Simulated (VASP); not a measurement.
# FeO (C2/m) in VASP: notebook, part 2 of 2

VASP 6.6.1. Earlier steps stand in the parts before.

## (3) Single point, LDA+U, collinear spin, antiferromagnetic start

This run uses another cell than the first one, of 11.20 Å³/atom, 1.061 times its volume.

The input, INCAR:

```
PREC = Accurate
ENCUT = 520
EDIFF = 1E-6
ISMEAR = -1
SIGMA = 0.05
LREAL = False
LASPH = True
NELM = 150
ALGO = Normal
ISIF = 2
LWAVE = False
LCHARG = True
ISPIN = 2
MAGMOM = 3.85 -3.82 0 0
LORBIT = 11
LMAXMIX = 4
LDAU = True
LDAUTYPE = 2
LDAUL = 2 -1
LDAUU = 5.85 0
LDAUJ = 0 0
LDAUPRINT = 1
LELF = True
LVHAR = True
NBANDS = 26
```

The input, KPOINTS:

```
Automatic mesh
0
Gamma
  8 8 4
```

The input, POSCAR:

```
FeO
1.0
    2.6825737300     -1.5244300000     -0.0047615400
    2.6825737300      1.5244300000     -0.0047615400
   -0.2436834400      0.0000000000      5.4802269600
Fe O
2 2
Direct
    0.0000000000      0.0000000000      0.0000000000
    0.0000000000      0.0000000000      0.5000000000
    0.6645330000      0.6645330000      0.2557010000
    0.3354670000      0.3354670000      0.7442990000
```

Potentials or basis: VASP PAW LDA potentials, release 64 (Fe, O).

On the command line:

```console
cat potpaw_LDA.64/Fe/POTCAR potpaw_LDA.64/O/POTCAR > POTCAR
mpirun -np 1 vasp_std > vasp.out
```

OUTCAR:

```text
PREC = Accurate
   ENCUT = 520
   EDIFF = 1E-6
   ISMEAR = -1
   LREAL = False
   LASPH = True
   NELM = 150
   ISIF = 2
   ISPIN = 2
   LORBIT = 11

 ion  position               nearest neighbor table
   1  0.000  0.000  0.000-   3 2.23   3 2.23   4 2.23   4 2.23   3 2.33   4 2.33   2 2.74   2 2.74

   2  0.000  0.000  0.500-   3 2.19   4 2.19   3 2.24   3 2.24   4 2.24   4 2.24   1 2.74   1 2.74

   3  0.665  0.665  0.256-   2 2.19   1 2.23   1 2.23   2 2.24   2 2.24   1 2.33
   4  0.335  0.335  0.744-   2 2.19   1 2.23   1 2.23   2 2.24   2 2.24   1 2.33

  LATTYP: Found a base centered monoclinic cell.
 ALAT       =     5.3651559117
 B/A-ratio  =     0.5682705312
 C/A-ratio  =     1.0224571627
 COS(beta)  =    -0.0461952095

  Lattice vectors:

 A1 = (   2.6825737300,  -1.5244300000,  -0.0047615400)
 A2 = (   2.6825737300,   1.5244300000,  -0.0047615400)
 A3 = (  -0.2436834400,   0.0000000000,   5.4802269600)

Analysis of symmetry for initial positions (statically):
=====================================================================
 Subroutine PRICEL returns:
 Original cell was already a primitive cell.

 Routine SETGRP: Setting up the symmetry group for a
 base centered monoclinic supercell.

 Subroutine GETGRP returns: Found  4 space group operations
 (whereof  4 operations were pure point group operations)
 out of a pool of  4 trial point group operations.

The static configuration has the point symmetry C_2h.

Analysis of symmetry for dynamics (positions and initial velocities):
=====================================================================
 Subroutine PRICEL returns:
 Original cell was already a primitive cell.

 Routine SETGRP: Setting up the symmetry group for a
 base centered monoclinic supercell.

 Subroutine GETGRP returns: Found  4 space group operations
 (whereof  4 operations were pure point group operations)
 out of a pool of  4 trial point group operations.

[... 227 lines left out ...]
 number of electron      28.0000010 magnetization       0.0000080

 Free energy of the ion-electron system (eV)
  ---------------------------------------------------
  ext. energy  EPLUGINS =         0.00000000
  ---------------------------------------------------
  free energy    TOTEN  =       -28.11434172 eV

  energy without entropy =      -28.11434172  energy(sigma->0) =      -28.11434172

 E-fermi :   3.8742     XC(G=0): -11.9505

 val. band max:        2.9459992341   @ k =  -0.2500   0.1250   0.5000
 cond. band min:       4.6677281230   @ k =   0.0000   0.0000   0.0000
 fundamental gap:      1.7217288889
 Fermi energy:         3.8742039363

 spin component 1

 k-point     1 :       0.0000    0.0000    0.0000
  band No.  band energies     occupation
      1     -14.3566      1.00000
      2     -13.4925      1.00000
      3      -3.4454      1.00000
      4      -2.7494      1.00000
      5      -2.5716      1.00000
      6      -1.8807      1.00000
[... 1385 lines left out ...]
     25      18.2920      0.00000
     26      19.0478      0.00000

 [... further k-points ...]

------------------------ aborting loop because EDIFF is reached ----------------------------------------

  FORCE on cell =-STRESS in cart. coord.  units (eV):
  Direction    XX          YY          ZZ          XY          YZ          ZX
  --------------------------------------------------------------------------------------
  -------------------------------------------------------------------------------------
  Total       -5.9383526     -5.1930963     -9.8667791      0.0000000      0.0000000     -0.7504222
  in kB     -212.2868784   -185.6451221   -352.7220186      0.0000000      0.0000000    -26.8264291
  external PRESSURE =    -250.2180063 kB  Pullay stress =       0.0000000 kB

 VOLUME and BASIS-vectors are now :
 -----------------------------------------------------------------------------
  energy-cutoff  :      520.00
  volume of cell :       44.82
      direct lattice vectors                 reciprocal lattice vectors
     2.682573730 -1.524430000 -0.004761540     0.186402879 -0.327991446  0.008288579
     2.682573730  1.524430000 -0.004761540     0.186402879  0.327991446  0.008288579
    -0.243683440  0.000000000  5.480226960     0.000323915  0.000000000  0.182488598

 POSITION                                       TOTAL-FORCE (eV/Angst)
 -----------------------------------------------------------------------------------
      0.00000      0.00000      0.00000        -0.000000      0.000000      0.000000
     -0.12184      0.00000      2.74011         0.000000     -0.000000      0.000000
      3.50301      0.00000      1.39497         0.009227      0.000000     -0.306934
      1.61846      0.00000      4.07573        -0.009227      0.000000      0.306934
 -----------------------------------------------------------------------------------
    total drift:                                0.000000      0.000000      0.000000

  FREE ENERGIE OF THE ION-ELECTRON SYSTEM (eV)
  ---------------------------------------------------
  free  energy   TOTEN  =       -28.1143417225 eV

  energy  without entropy=      -28.1143417209  energy(sigma->0) =      -28.11434172

 total charge

# of ion       s       p       d       tot
------------------------------------------
    1        0.280   0.311   6.098   6.689
    2        0.286   0.331   6.118   6.735
    3        1.540   3.383   0.000   4.923
    4        1.540   3.383   0.000   4.923
--------------------------------------------------
tot          3.647   7.407  12.216  23.270

 magnetization (x)

# of ion       s       p       d       tot
------------------------------------------
    1        0.012   0.009   3.732   3.754
    2       -0.013  -0.010  -3.732  -3.755
    3       -0.001   0.000   0.000  -0.000
    4       -0.001   0.000   0.000  -0.000
--------------------------------------------------
tot         -0.002  -0.000  -0.000  -0.002
```

stdout:

```text
POSCAR found type information on POSCAR FeO
 POSCAR found :  2 types and       4 ions
 scaLAPACK will be used
 LDA part: xc-table for (Slater(with rela. corr.)+CA(PZ))
 , standard interpolation
 POSCAR, INCAR and KPOINTS ok, starting setup
 FFT: planning ... GRIDC
 FFT: planning ... GRID_SOFT
 FFT: planning ... GRID
 WAVECAR not read
 entering main loop
```

Run time: 3.3 min. Hardware: 1 thread of Intel Xeon Platinum 8559C (Emerald Rapids), shared host; peak memory 0.23 GiB.

Results:

- Free energy: -28.1143 eV
- Pressure: -25.0 GPa
- Largest force: 0.307 eV/Å
- Band gap on the k mesh: 1.72 eV, indirect (least direct gap 1.84 eV)
- Net moment: 0.00 μB per cell
- Site moments: Fe +3.75, -3.75; O -0.00 μB
- Valence electrons inside the program's atomic spheres: Fe 6.69, 6.74; O 4.92

Forces on the atoms (eV/Å):
```
Fe   0.000  0.000  0.000
Fe   0.000  0.000  0.000
O    0.009  0.000 -0.307
O   -0.009  0.000  0.307
```

Eigenvalues of the final occupation matrices:
```tsv
site	spin	trace	eigenvalues
site 1 d	1	4.93	0.97 0.97 0.97 1.00 1.01
site 1 d	2	1.18	0.01 0.03 0.08 0.11 0.96
site 2 d	1	1.20	0.02 0.03 0.09 0.11 0.96
site 2 d	2	4.94	0.97 0.97 0.97 1.01 1.02
```
